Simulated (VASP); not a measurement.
# Rb3Sr4Cl12 (a cell with a defect) in VASP: further runs

Runs on Rb3Sr4Cl12 (a cell with a defect). Level: PBEsol. Tasks: single point, relaxation of the atoms.

Program: VASP 6.6.1. These are calculated values, not measurements. Logs are shortened: lines on timing, memory, paths and dates and some standing lists are left out, and cuts for length are marked.

### 1 The cell of the first run

The cell holds a defect, 19 atoms: a = 11.393 Å, b = 11.393 Å, c = 5.696 Å, α = 90.00°, β = 90.00°, γ = 90.00°.

### 2 Single point, PBEsol

INCAR reads:

```
ALGO = Normal
EDIFF = 1E-6
ENCUT = 400
GGA = PS
GGA_COMPAT = F
ISIF = 2
ISMEAR = 0
LASPH = T
LCHARG = T
LELF = T
LREAL = F
LVHAR = T
LWAVE = F
NBANDS = 90
NELM = 120
PREC = Accurate
SIGMA = 0.05
```

KPOINTS reads:

```
Automatic mesh
0
Gamma
  1 1 1
  0.5 0.5 0.5
```

POSCAR reads:

```
Rb3Sr4Cl12
1.0
   11.3926080000      0.0000000000      0.0000000000
    0.0000000000     11.3926080000      0.0000000000
    0.0000000000      0.0000000000      5.6963040000
Sr Cl Rb
4 12 3
Direct
    0.0020481946      0.0020481946      0.0000000000
    0.0020481946      0.4979518054      0.0000000000
    0.4979518054      0.0020481946      0.0000000000
    0.4979518054      0.4979518054      0.0000000000
    0.2500000000     -0.0582712029      0.0000000000
   -0.0582712029      0.2500000000      0.0000000000
    0.0005646808      0.0005646808      0.5000000000
    0.2500000000      0.5582712029      0.0000000000
   -0.0251030493      0.7500000000      0.0000000000
    0.0005646808      0.4994353192      0.5000000000
    0.7500000000     -0.0251030493      0.0000000000
    0.5582712029      0.2500000000      0.0000000000
    0.4994353192      0.0005646808      0.5000000000
    0.7500000000      0.5251030493      0.0000000000
    0.5251030493      0.7500000000      0.0000000000
    0.4994353192      0.4994353192      0.5000000000
    0.2500000000      0.7500000000      0.5000000000
    0.7500000000      0.2500000000      0.5000000000
    0.7500000000      0.7500000000      0.5000000000
```

Potentials or basis: VASP PAW PBE potentials, release 64 (Sr_sv, Cl, Rb_sv).

Command:

```console
cat potpaw_PBE.64/Sr_sv/POTCAR potpaw_PBE.64/Cl/POTCAR potpaw_PBE.64/Rb_sv/POTCAR > POTCAR
mpirun -np 1 vasp_std > vasp.out
```

OUTCAR:

```text
EDIFF = 1E-6
   ENCUT = 400
   GGA = PS
   ISIF = 2
   ISMEAR = 0
   LASPH = T
   LREAL = F
   NELM = 120
   PREC = Accurate

 ion  position               nearest neighbor table
   1  0.002  0.002  0.000-   7 2.85   7 2.85  11 2.89   9 2.89   5 2.91   6 2.91  18 4.93  17 4.93
                            17 4.93  18 4.93  19 4.96  19 4.96
   2  0.002  0.498  0.000-  10 2.85  10 2.85  14 2.89   9 2.89   6 2.91   8 2.91  18 4.93  17 4.93
                            17 4.93  18 4.93  19 4.96  19 4.96
   3  0.498  0.002  0.000-  13 2.85  13 2.85  15 2.89  11 2.89  12 2.91   5 2.91  18 4.93  17 4.93
                            17 4.93  18 4.93  19 4.96  19 4.96
   4  0.498  0.498  0.000-  16 2.85  16 2.85  14 2.89  15 2.89   8 2.91  12 2.91  18 4.93  17 4.93
                            17 4.93  18 4.93  19 4.96  19 4.96
   5  0.250  0.942  0.000-   1 2.91   3 2.91  17 3.59  17 3.59
   6  0.942  0.250  0.000-   1 2.91   2 2.91  18 3.59  18 3.59
   7  0.001  0.001  0.500-   1 2.85   1 2.85  18 4.03  17 4.03  19 4.04
   8  0.250  0.558  0.000-   2 2.91   4 2.91  17 3.59  17 3.59
   9  0.975  0.750  0.000-   1 2.89   2 2.89  19 3.83  19 3.83
  10  0.001  0.499  0.500-   2 2.85   2 2.85  18 4.03  17 4.03  19 4.04
  11  0.750  0.975  0.000-   1 2.89   3 2.89  19 3.83  19 3.83
  12  0.558  0.250  0.000-   3 2.91   4 2.91  18 3.59  18 3.59
  13  0.499  0.001  0.500-   3 2.85   3 2.85  18 4.03  17 4.03  19 4.04
  14  0.750  0.525  0.000-   2 2.89   4 2.89  19 3.83  19 3.83
  15  0.525  0.750  0.000-   3 2.89   4 2.89  19 3.83  19 3.83
  16  0.499  0.499  0.500-   4 2.85   4 2.85  18 4.03  17 4.03  19 4.04
  17  0.250  0.750  0.500-   5 3.59   8 3.59   5 3.59   8 3.59  13 4.03  16 4.03   7 4.03  10 4.03
                             1 4.93   2 4.93   1 4.93   2 4.93   3 4.93   4 4.93   3 4.93   4 4.93
  18  0.750  0.250  0.500-   6 3.59  12 3.59   6 3.59  12 3.59  13 4.03  16 4.03  10 4.03   7 4.03
                             1 4.93   2 4.93   1 4.93   2 4.93   3 4.93   4 4.93   3 4.93   4 4.93
  19  0.750  0.750  0.500-   9 3.83  11 3.83  14 3.83  15 3.83   9 3.83  11 3.83  14 3.83  15 3.83
                            13 4.04  10 4.04   7 4.04  16 4.04   1 4.96   2 4.96   3 4.96   4 4.96

  LATTYP: Found a simple tetragonal cell.
 ALAT       =    11.3926080000
 C/A-ratio  =     0.5000000000

  Lattice vectors:

 A1 = (  11.3926080000,   0.0000000000,   0.0000000000)
 A2 = (   0.0000000000,  11.3926080000,   0.0000000000)
 A3 = (   0.0000000000,   0.0000000000,   5.6963040000)

Analysis of symmetry for initial positions (statically):
=====================================================================
 Subroutine PRICEL returns:
 Original cell was already a primitive cell.

 Routine SETGRP: Setting up the symmetry group for a
 simple tetragonal supercell.

 Subroutine GETGRP returns: Found 16 space group operations
 (whereof  4 operations were pure point group operations)
 out of a pool of 16 trial point group operations.

The static configuration has the point symmetry C_2v.
 The point group associated with its full space group is D_4h.

Analysis of symmetry for dynamics (positions and initial velocities):
=====================================================================
 Subroutine PRICEL returns:
 Original cell was already a primitive cell.

 Routine SETGRP: Setting up the symmetry group for a
 simple tetragonal supercell.

 Subroutine GETGRP returns: Found 16 space group operations
 (whereof  4 operations were pure point group operations)
 out of a pool of 16 trial point group operations.

The dynamic configuration has the point symmetry C_2v.
 The point group associated with its full space group is D_4h.

 Subroutine INISYM returns: Found 16 space group operations
 (whereof  4 operations are pure point group operations),
 and found     1 'primitive' translations

----------------------------------------------------------------------------------------

                                     Primitive cell

  volume of cell :     739.3319

  direct lattice vectors                    reciprocal lattice vectors
    11.392608000  0.000000000  0.000000000     0.087776214  0.000000000  0.000000000
     0.000000000 11.392608000  0.000000000     0.000000000  0.087776214  0.000000000
     0.000000000  0.000000000  5.696304000     0.000000000  0.000000000  0.175552428

  length of vectors
    11.392608000 11.392608000  5.696304000     0.087776214  0.087776214  0.175552428

  position of ions in fractional coordinates (direct lattice)
     0.002048195  0.002048195  0.000000000
     0.002048195  0.497951805  0.000000000
     0.497951805  0.002048195  0.000000000
     0.497951805  0.497951805  0.000000000
     0.250000000  0.941728797  0.000000000
     0.941728797  0.250000000  0.000000000
[... 11 lines left out ...]
     0.750000000  0.250000000  0.500000000
     0.750000000  0.750000000  0.500000000

  ion indices of the primitive-cell ions
   primitive index   ion index
                 1           1
                 2           2
                 3           3
                 4           4
                 5           5
                 6           6
[... 11 lines left out ...]
                18          18
                19          19

----------------------------------------------------------------------------------------

 KPOINTS: Automatic mesh

Automatic generation of k-mesh.
 Grid dimensions read from file:
 generate k-points for:    1    1    1

 Generating k-lattice:

  Cartesian coordinates                     Fractional coordinates (reciprocal lattice)
     0.087776214  0.000000000  0.000000000     1.000000000  0.000000000  0.000000000
     0.000000000  0.087776214  0.000000000     0.000000000  1.000000000  0.000000000
     0.000000000  0.000000000  0.175552428     0.000000000  0.000000000  1.000000000

  Length of vectors
     0.087776214  0.087776214  0.175552428

  Shift w.r.t. Gamma in fractional coordinates (k-lattice)
     0.500000000  0.500000000  0.500000000

 Subroutine IBZKPT returns following result:
 ===========================================

 Found      1 irreducible k-points:

 Following reciprocal coordinates:
            Coordinates               Weight
  0.500000  0.500000  0.500000      1.000000
   k-points           NKPTS =      1   k-points in BZ     NKDIM =      1   number of bands    NBANDS=     90
   number of dos      NEDOS =    301   number of ions     NIONS =     19
   total plane-waves  NPLWV = 256000
   dimension x,y,z NGX =    80 NGY =   80 NGZ =   40
   dimension x,y,z NGXF=   160 NGYF=  160 NGZF=   80
   ions per type =               4  12   3
   NGX,Y,Z   is equivalent  to a cutoff of  11.67, 11.67, 11.67 a.u.
   NGXF,Y,Z  is equivalent  to a cutoff of  23.35, 23.35, 23.35 a.u.
 SYSTEM =  unknown system
   PREC   = accura    normal or accurate (medium, high low for compatibility)
   ISTART =      0    job   : 0-new  1-cont  2-samecut
   ICHARG =      2    charge: 1-file 2-atom 10-const
   ISPIN  =      1    spin polarized calculation?
   LNONCOLLINEAR =      F non collinear calculations
   LSORBIT =      F    spin-orbit coupling
   LASPH  =      T    aspherical Exc in radial PAW
   ENCUT  =  400.0 eV  29.40 Ry    5.42 a.u.  18.58 18.58  9.29*2*pi/ulx,y,z
   NELM   =    120;   NELMIN=  2; NELMDL= -5     # of ELM steps
   EDIFF  = 0.1E-05   stopping-criterion for ELM
   LREAL  =      F    real-space projection
   EDIFFG = 0.1E-04   stopping-criterion for IOM
   NSW    =      0    number of steps for IOM
   IBRION =     -1    ionic relax: 0-MD 1-quasi-New 2-CG
   NFREE  =      0    steps in history (QN), initial steepest desc. (CG)
   ISIF   =      2    stress and relaxation
   ISYM   =      2    0-nonsym 1-usesym 2-fastsym
   POTIM  = 0.5000    time-step for ionic-motion
   TEBEG  =    0.0;   TEEND  =   0.0 temperature during run
   PSTRESS=    0.0 pullay stress
   NELECT =     151.0000    total number of electrons
   NUPDOWN=      -1.0000    fix difference up-down
   EMIN   =  10.00;   EMAX   =-10.00  energy-range for DOS
   EFERMI =   0.00;   METHOD = LEGACY
   ISMEAR =     0;   SIGMA  =   0.05  broadening in eV -4-tet -1-fermi 0-gaus
   EFERMI_NEDOS =   21; number of points for ismear=-14 and -15
   IALGO  =     38    algorithm
   IMIX   =      4    mixing-type and parameters
     AMIX     =   0.40;   BMIX     =  1.00
     AMIX_MAG =   1.60;   BMIX_MAG =  1.00
  volume/ion in A,a.u.               =      38.91       262.59
  Fermi-wavevector in a.u.,A,eV,Ry     =   0.964097  1.821879 12.646380  0.929483
  Thomas-Fermi vector in A             =   2.093699
   LORBIT       =      0    0 simple, 1 ext, 2 COOP (PROOUT), +10 PAW based schemes
   GGA     = PS    functional components
   LHFCALC =     F    Hartree Fock is set to
   AEXX    =    0.0000 exact exchange contribution
   IVDW    =     0    specifies the selected vdW correction
   LEPSILON=     F    determine dielectric tensor
   LRPA    =     F    only Hartree local field effects (RPA)
 non-spin polarized calculation
 Gauss-broadening in eV      SIGMA  =   0.05
  energy-cutoff  :      400.00
  volume of cell :      739.33
 maximum number of plane-waves:     13368
 NGX is ok and might be reduce to    80
   NGX = 37   NGY = 37   NGZ = 19

 number of electron     150.9999962 magnetization

 Free energy of the ion-electron system (eV)
  ---------------------------------------------------
  ext. energy  EPLUGINS =         0.00000000
  ---------------------------------------------------
  free energy    TOTEN  =       -77.34931573 eV

  energy without entropy =      -77.30283924  energy(sigma->0) =      -77.32607748

 E-fermi :  -2.3217     XC(G=0):  -6.9797

 val. band max:       -2.3397923167   @ k =   0.5000   0.5000   0.5000
 cond. band min:       4.5927535591   @ k =   0.5000   0.5000   0.5000
 fundamental gap:      6.9325458758
 Fermi energy:        -2.3216512111

 k-point     1 :       0.5000    0.5000    0.5000
  band No.  band energies     occupation
      1     -34.3945      2.00000
      2     -34.3945      2.00000
      3     -34.3945      2.00000
      4     -34.3945      2.00000
      5     -26.7587      2.00000
      6     -26.6730      2.00000
[... 79 lines left out ...]
     86       5.0882      0.00000
     87       5.1010      0.00000
 [bands above 87 left out]

------------------------ aborting loop because EDIFF is reached ----------------------------------------

  FORCE on cell =-STRESS in cart. coord.  units (eV):
  Direction    XX          YY          ZZ          XY          YZ          ZX
  --------------------------------------------------------------------------------------
  -------------------------------------------------------------------------------------
  Total       -3.2800111     -3.2800111    -28.6223864     -0.0000000      0.0000000      0.0000000
  in kB       -7.1079839     -7.1079839    -62.0264543     -0.0000000      0.0000000      0.0000000
  external PRESSURE =     -25.4141407 kB  Pullay stress =       0.0000000 kB

 VOLUME and BASIS-vectors are now :
 -----------------------------------------------------------------------------
  energy-cutoff  :      400.00
  volume of cell :      739.33
      direct lattice vectors                 reciprocal lattice vectors
    11.392608000  0.000000000  0.000000000     0.087776214  0.000000000  0.000000000
     0.000000000 11.392608000  0.000000000     0.000000000  0.087776214  0.000000000
     0.000000000  0.000000000  5.696304000     0.000000000  0.000000000  0.175552428

 POSITION                                       TOTAL-FORCE (eV/Angst)
 -----------------------------------------------------------------------------------
      0.02333      0.02333      0.00000         0.006593      0.006593      0.000000
      0.02333      5.67297      0.00000         0.006593     -0.006593      0.000000
      5.67297      0.02333      0.00000        -0.006593      0.006593      0.000000
      5.67297      5.67297      0.00000        -0.006593     -0.006593      0.000000
      2.84815     10.72875      0.00000        -0.000000     -0.000430     -0.000000
     10.72875      2.84815      0.00000        -0.000430      0.000000      0.000000
[... 11 lines left out ...]
      8.54446      2.84815      2.84815        -0.000000      0.000000      0.000000
      8.54446      8.54446      2.84815        -0.000000      0.000000      0.000000
 -----------------------------------------------------------------------------------
    total drift:                                0.000000      0.000000     -0.000000

  FREE ENERGIE OF THE ION-ELECTRON SYSTEM (eV)
  ---------------------------------------------------
  free  energy   TOTEN  =       -77.3493157279 eV

  energy  without entropy=      -77.3028392376  energy(sigma->0) =      -77.32607748
```

Wall time 81 s (1 thread of AMD EPYC 9R45 (Zen 5), shared host); peak memory 0.5 GiB.

Results:

| Quantity | Value |
| --- | --- |
| Free energy | -77.3493 eV |
| Pressure | -2.5 GPa |
| Largest force | 0.009 eV/Å |
| Band gap on the k mesh | zero (an odd number of electrons rules out a gap without spin polarisation) |

Forces in eV/Å, atoms in the order of the input:
```
Sr   0.007  0.007  0.000
Sr   0.007 -0.007  0.000
Sr  -0.007  0.007  0.000
Sr  -0.007 -0.007  0.000
Cl   0.000  0.000  0.000
Cl   0.000  0.000  0.000
Cl   0.002  0.002  0.000
Cl   0.000  0.000  0.000
Cl  -0.001  0.000  0.000
Cl   0.002 -0.002  0.000
Cl   0.000 -0.001  0.000
Cl   0.000  0.000  0.000
Cl  -0.002  0.002  0.000
Cl   0.000  0.001  0.000
Cl   0.001  0.000  0.000
Cl  -0.002 -0.002  0.000
Rb   0.000  0.000  0.000
Rb   0.000  0.000  0.000
Rb   0.000  0.000  0.000
```

Stress tensor (GPa, compression positive):
```
-0.71  0.00  0.00
 0.00 -0.71  0.00
 0.00  0.00 -6.20
```

Levels at points of the mesh, in eV from the Fermi level:
| k point | band 72 | band 73 | band 74 | band 75 | band 76 | band 77 | band 78 | band 79 | band 80 | band 81 |
| --- | --- | --- | --- | --- | --- | --- | --- | --- | --- | --- |
| (0.50, 0.50, 0.50) | -0.10 | -0.09 | -0.09 | -0.03 | -0.02 | 6.91 | 6.98 | 6.98 | 6.98 | 6.98 |

Caveat: the k points lie up to 1.10 Å⁻¹ apart, too coarse for converged energies and pressures of a metal; the PAW data sets were made with another functional, which shifts forces and pressure a little; an odd number of electrons without spin polarisation forces a metal; a magnetic or distorted state may lie lower.

### 3 Relaxation of the atoms, PBEsol

INCAR reads:

```
PREC     = Accurate       # precision mode
ENCUT    = 450            # plane-wave cutoff, eV
EDIFF    = 1E-7           # SCF threshold, eV
ISMEAR   = 0              # smearing method
SIGMA    = 0.05           # smearing width, eV
LREAL    = False          # projectors in reciprocal space
LASPH    = True           # aspherical terms in the spheres
NELM     = 120            # most SCF steps
ALGO     = Normal         # electronic algorithm
ISIF     = 2              # what is computed and relaxed
LWAVE    = False          # write WAVECAR
LCHARG   = False          # write CHGCAR
GGA      = PS             # functional
IBRION   = 2              # ionic algorithm
NSW      = 45             # ionic steps
EDIFFG   = -0.03          # ionic threshold
GGA_COMPAT= False        
NELMIN   = 4
```

KPOINTS is that of step 2.

POSCAR reads:

```
Rb3Sr4Cl12
1.0
   11.3926080000      0.0000000000      0.0000000000
    0.0000000000     11.3926080000      0.0000000000
    0.0000000000      0.0000000000      5.6963040000
Sr Cl Rb
4 12 3
Direct
    0.0000000000      0.0000000000      0.0000000000
    0.0000000000      0.5000000000      0.0000000000
    0.5000000000      0.0000000000      0.0000000000
    0.5000000000      0.5000000000      0.0000000000
    0.2500000000      0.0000000000      0.0000000000
    0.0000000000      0.2500000000      0.0000000000
    0.0000000000      0.0000000000      0.5000000000
    0.2500000000      0.5000000000      0.0000000000
    0.0000000000      0.7500000000      0.0000000000
    0.0000000000      0.5000000000      0.5000000000
    0.7500000000      0.0000000000      0.0000000000
    0.5000000000      0.2500000000      0.0000000000
    0.5000000000      0.0000000000      0.5000000000
    0.7500000000      0.5000000000      0.0000000000
    0.5000000000      0.7500000000      0.0000000000
    0.5000000000      0.5000000000      0.5000000000
    0.2500000000      0.7500000000      0.5000000000
    0.7500000000      0.2500000000      0.5000000000
    0.7500000000      0.7500000000      0.5000000000
```

Potentials or basis: VASP PAW PBE potentials, release 64 (Sr_sv, Cl, Rb_sv).

Command:

```console
cat potpaw_PBE.64/Sr_sv/POTCAR potpaw_PBE.64/Cl/POTCAR potpaw_PBE.64/Rb_sv/POTCAR > POTCAR
mpirun -np 1 vasp_std > vasp.out
```

Run time: 18 min. Hardware: 1 thread of AMD EPYC 9R45 (Zen 5), shared host; peak memory 0.6 GiB.

It converged, with:

```
Free energy                  : -77.3437 eV
Energy gained by relaxing    : 19.5 meV/atom
Ionic steps                  : 19
Pressure after relaxing      : -2.6 GPa
Largest force after relaxing : 0.026 eV/Å
Band gap on the k mesh       : zero (an odd number of electrons rules out a gap without spin polarisation)
```

Forces on the atoms (eV/Å):
```
Sr  -0.016 -0.016  0.000
Sr  -0.016  0.016  0.000
Sr   0.016 -0.016  0.000
Sr   0.016  0.016  0.000
Cl   0.000 -0.011  0.000
Cl  -0.011  0.000  0.000
Cl   0.019  0.019  0.000
Cl   0.000  0.011  0.000
Cl   0.017  0.000  0.000
Cl   0.019 -0.019  0.000
Cl   0.000  0.017  0.000
Cl   0.011  0.000  0.000
Cl  -0.019  0.019  0.000
Cl   0.000 -0.017  0.000
Cl  -0.017  0.000  0.000
Cl  -0.019 -0.019  0.000
Rb   0.000  0.000  0.000
Rb   0.000  0.000  0.000
Rb   0.000  0.000  0.000
```

Stress tensor (GPa, compression positive):
```
-0.73  0.00  0.00
 0.00 -0.73  0.00
 0.00  0.00 -6.21
```

Step by step:
| step | energy change (eV) | largest force (eV/Å) | pressure (GPa) |
| --- | --- | --- | --- |
| 1 | 0.0000 | 0.2459 | -2.35 |
| 2 | -0.0204 | 0.2413 | -2.35 |
| 3 | -0.0548 | 0.2304 | -2.33 |
| 4 | -0.0576 | 0.2400 | -2.31 |
| 5 | -0.0787 | 0.2274 | -2.31 |
| 6 | -0.1371 | 0.1958 | -2.32 |
| 7 | -0.2267 | 0.1303 | -2.33 |
| 8 | -0.2583 | 0.1367 | -2.35 |
| 9 | -0.2731 | 0.1142 | -2.35 |
| 10 | -0.2890 | 0.0941 | -2.35 |
| 11 | -0.2974 | 0.1897 | -2.36 |
| 12 | -0.3057 | 0.1645 | -2.37 |
| 13 | -0.3250 | 0.0936 | -2.41 |
| 14 | -0.3388 | 0.0707 | -2.48 |
| 15 | -0.3389 | 0.0680 | -2.47 |
| 16 | -0.3441 | 0.0642 | -2.48 |
| 17 | -0.3566 | 0.0556 | -2.51 |
| 18 | -0.3657 | 0.1064 | -2.56 |
| 19 | -0.3697 | 0.0263 | -2.56 |

Final structure:
```xyz
19
Lattice="11.3926 0.0000 0.0000 0.0000 11.3926 0.0000 0.0000 0.0000 5.6963" Properties=species:S:1:pos:R:3 pbc="T T T"
Sr    0.0240    0.0240    0.0000
Sr    0.0240    5.6723    5.6963
Sr    5.6723    0.0240    0.0000
Sr    5.6723    5.6723    0.0000
Cl    2.8482   10.7366    0.0000
Cl   10.7366    2.8482    0.0000
Cl    0.0004    0.0004    2.8482
Cl    2.8482    6.3524    0.0000
Cl   11.0884    8.5445    0.0000
Cl    0.0004    5.6959    2.8482
Cl    8.5445   11.0884    0.0000
Cl    6.3524    2.8482    0.0000
Cl    5.6959    0.0004    2.8482
Cl    8.5445    6.0005    0.0000
Cl    6.0005    8.5445    0.0000
Cl    5.6959    5.6959    2.8482
Rb    2.8482    8.5445    2.8482
Rb    8.5445    2.8482    2.8482
Rb    8.5445    8.5445    2.8482
```

Levels at points of the mesh, in eV from the Fermi level:
```tsv
k point	band 74	band 75	band 76	band 77	band 78	band 79
(0.50, 0.50, 0.50)	-0.09	-0.03	-0.02	6.93	6.97	6.97
```

Caveat: the k points lie up to 1.10 Å⁻¹ apart, too coarse for converged energies and pressures of a metal; the PAW data sets were made with another functional, which shifts forces and pressure a little; an odd number of electrons without spin polarisation forces a metal; a magnetic or distorted state may lie lower.

The gap in the log of VASP goes by the Fermi energy; the results here count the filled bands.